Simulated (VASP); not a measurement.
## A VASP 6.6.1 single-point calculation on LaOF

INCAR

```
ENCUT = 520
EDIFF = 1E-7
NBANDS = 33
LREAL = .FALSE.
ISMEAR = -1
GGA = PE
BMIX = 0.0001
NSW = 0
NELM = 120
LWAVE = .FALSE.
AMIX = 0.2
LASPH = .TRUE.
ALGO = Normal
LCHARG = .FALSE.
ISIF = 2
SIGMA = 0.02
IBRION = -1
PREC = Accurate
NELECT = 47.5
```

KPOINTS

```
KPOINTS created by Atomic Simulation Environment
0
Gamma
6 6 4
0 0 0
```

POSCAR

```
La O  F
 1.0000000000000000
     4.0766461938323841    0.0000000000000000    0.0000000000000000
     0.0000000000000000    4.0766461938323841    0.0000000000000000
     0.0000000000000000    0.0000000000000000    5.8249855049976942
 La  O   F
   2   2   2
Cartesian
 -0.0000000000000000  2.0383230969161921  4.1683211518504804
  2.0383230969161921  0.0000000000000000  1.6566643531472145
  0.0000000000000000 -0.0000000000000000  2.9124927524988471
  2.0383230969161921  2.0383230969161921  2.9124927524988471
 -0.0000000000000000  0.0000000000000000  0.0000000000000000
  2.0383230969161921  2.0383230969161921  0.0000000000000000
```

The recommended PBE PAW datasets give the neutral cell 48 valence electrons.

Command

```
mpirun -np 1 vasp_std
```

OSZICAR

```
N       E                     dE             d eps       ncg     rms          rms(c)
DAV:   1     0.609788151507E+03    0.60979E+03   -0.18223E+04  2044   0.216E+03
DAV:   2     0.137263267670E+03   -0.47252E+03   -0.42345E+03  2372   0.375E+02
DAV:   3    -0.282183649220E+02   -0.16548E+03   -0.15812E+03  2909   0.218E+02
DAV:   4    -0.517034873320E+02   -0.23485E+02   -0.23273E+02  3485   0.820E+01
DAV:   5    -0.528067965790E+02   -0.11033E+01   -0.10665E+01  3398   0.192E+01    0.131E+01
DAV:   6    -0.492035389852E+02    0.36033E+01   -0.11784E+01  3648   0.199E+01    0.648E+00
DAV:   7    -0.487311078551E+02    0.47243E+00   -0.65320E+00  3472   0.133E+01    0.446E+00
DAV:   8    -0.488665590375E+02   -0.13545E+00   -0.25278E+00  3295   0.105E+01    0.277E+00
DAV:   9    -0.487370276474E+02    0.12953E+00   -0.13862E+00  3408   0.661E+00    0.108E+00
DAV:  10    -0.487642164947E+02   -0.27189E-01   -0.37112E-01  3408   0.370E+00    0.105E+00
DAV:  11    -0.487400491704E+02    0.24167E-01   -0.21096E-01  3248   0.272E+00    0.195E-01
DAV:  12    -0.487424474808E+02   -0.23983E-02   -0.27344E-02  3384   0.115E+00    0.273E-01
DAV:  13    -0.487413467809E+02    0.11007E-02   -0.36594E-03  3176   0.407E-01    0.146E-01
DAV:  14    -0.487410465358E+02    0.30025E-03   -0.29230E-03  3264   0.327E-01    0.315E-02
DAV:  15    -0.487410570059E+02   -0.10470E-04   -0.38385E-04  3408   0.135E-01    0.122E-02
DAV:  16    -0.487410670982E+02   -0.10092E-04   -0.91401E-05  3592   0.626E-02    0.183E-02
DAV:  17    -0.487410629353E+02    0.41629E-05   -0.36847E-05  3336   0.394E-02    0.133E-02
DAV:  18    -0.487410607607E+02    0.21746E-05   -0.11223E-05  3408   0.215E-02    0.609E-03
DAV:  19    -0.487410604882E+02    0.27247E-06   -0.83605E-06  3112   0.144E-02    0.325E-03
DAV:  20    -0.487410604009E+02    0.87336E-07   -0.18699E-06  3336   0.916E-03    0.755E-04
DAV:  21    -0.487410604143E+02   -0.13465E-07   -0.61073E-08  1800   0.232E-03
   1 F= -.48741060E+02 E0= -.48736996E+02  d E =-.812883E-02
```

From OUTCAR

```
k-points           NKPTS =     30   k-points in BZ     NKDIM =     30   number of bands    NBANDS=     33

   NELECT =      47.5000    total number of electrons

   dimension x,y,z NGX =    30 NGY =   30 NGZ =   48
   dimension x,y,z NGXF=    60 NGYF=   60 NGZF=   96

  energy-cutoff  :      520.00
  volume of cell :       96.81
      direct lattice vectors                 reciprocal lattice vectors
     4.076646194  0.000000000  0.000000000     0.245299678  0.000000000  0.000000000
     0.000000000  4.076646194  0.000000000     0.000000000  0.245299678  0.000000000
     0.000000000  0.000000000  5.824985505     0.000000000  0.000000000  0.171674247

 k-points in reciprocal lattice and weights: KPOINTS created by Atomic Simulation Env
   0.00000000  0.00000000  0.00000000       0.007
   0.16666667  0.00000000  0.00000000       0.028
   0.33333333  0.00000000  0.00000000       0.028
   0.50000000  0.00000000  0.00000000       0.014
   0.16666667  0.16666667  0.00000000       0.028
   0.33333333  0.16666667  0.00000000       0.056
   0.50000000  0.16666667  0.00000000       0.028
   0.33333333  0.33333333  0.00000000       0.028
   ...

 E-fermi :   3.9733

 k-point     1 :       0.0000    0.0000    0.0000
  band No.  band energies     occupation
      1     -25.2073      2.00000
      2     -24.9608      2.00000
      3     -17.0680      2.00000
      4     -16.6804      2.00000
      5     -12.4595      2.00000
      6     -11.3438      2.00000
      7      -9.0732      2.00000
      8      -9.0732      2.00000
      9      -8.5491      2.00000
     10      -8.5491      2.00000
     11      -8.5472      2.00000
     12      -7.1941      2.00000
     13       0.6673      2.00000
     14       0.6673      2.00000
     15       0.7244      2.00000
     16       0.7398      2.00000
     17       2.1852      2.00000
     18       2.1852      2.00000
     19       2.8469      2.00000
     20       2.8469      2.00000
     21       2.9849      2.00000
     22       3.1563      2.00000
     23       3.7353      1.99999
     24       3.7353      1.99999
     25       9.5537      0.00000
     26       9.6396      0.00000
     27       9.7031      0.00000
     28       9.8193      0.00000
     29       9.8193      0.00000
     30       9.9868      0.00000
     31      10.0083      0.00000
     32      10.0089      0.00000
     33      10.0413      0.00000

 ...

  Total       -3.5277868     -3.5277868     -3.4154463      0.0000000      0.0000000      0.0000000
  in kB      -58.3864433    -58.3864433    -56.5271579      0.0000000      0.0000000      0.0000000
  external PRESSURE =     -57.7666815 kB  Pullay stress =       0.0000000 kB

 POSITION                                       TOTAL-FORCE (eV/Angst)
 -----------------------------------------------------------------------------------
      0.00000      2.03832      4.16832         0.000000      0.000000      1.228736
      2.03832      0.00000      1.65666        -0.000000     -0.000000     -1.228736
      0.00000      0.00000      2.91249        -0.000000      0.000000      0.000000
      2.03832      2.03832      2.91249        -0.000000     -0.000000      0.000000
      0.00000      0.00000      0.00000        -0.000000     -0.000000      0.000000
      2.03832      2.03832      0.00000        -0.000000      0.000000      0.000000
 -----------------------------------------------------------------------------------
    total drift:                                0.000000      0.000000     -0.000000

  FREE ENERGIE OF THE ION-ELECTRON SYSTEM (eV)
  ---------------------------------------------------
  free  energy   TOTEN  =       -48.7410604143 eV

  energy  without entropy=      -48.7329315864  energy(sigma->0) =      -48.73699600
```

It converged. Results: pressure -5.8 GPa; largest force 1.23 eV/Å.

The cell is charged and sits in a uniform background.

On sound settings PBE gives a gap of 4.67 eV on its mesh and a pressure of 1.3 GPa for the intended cell.

The run took about 2.3 min on one core of a shared host (Intel Xeon Platinum 8488C) and held 0.25 GiB at most.
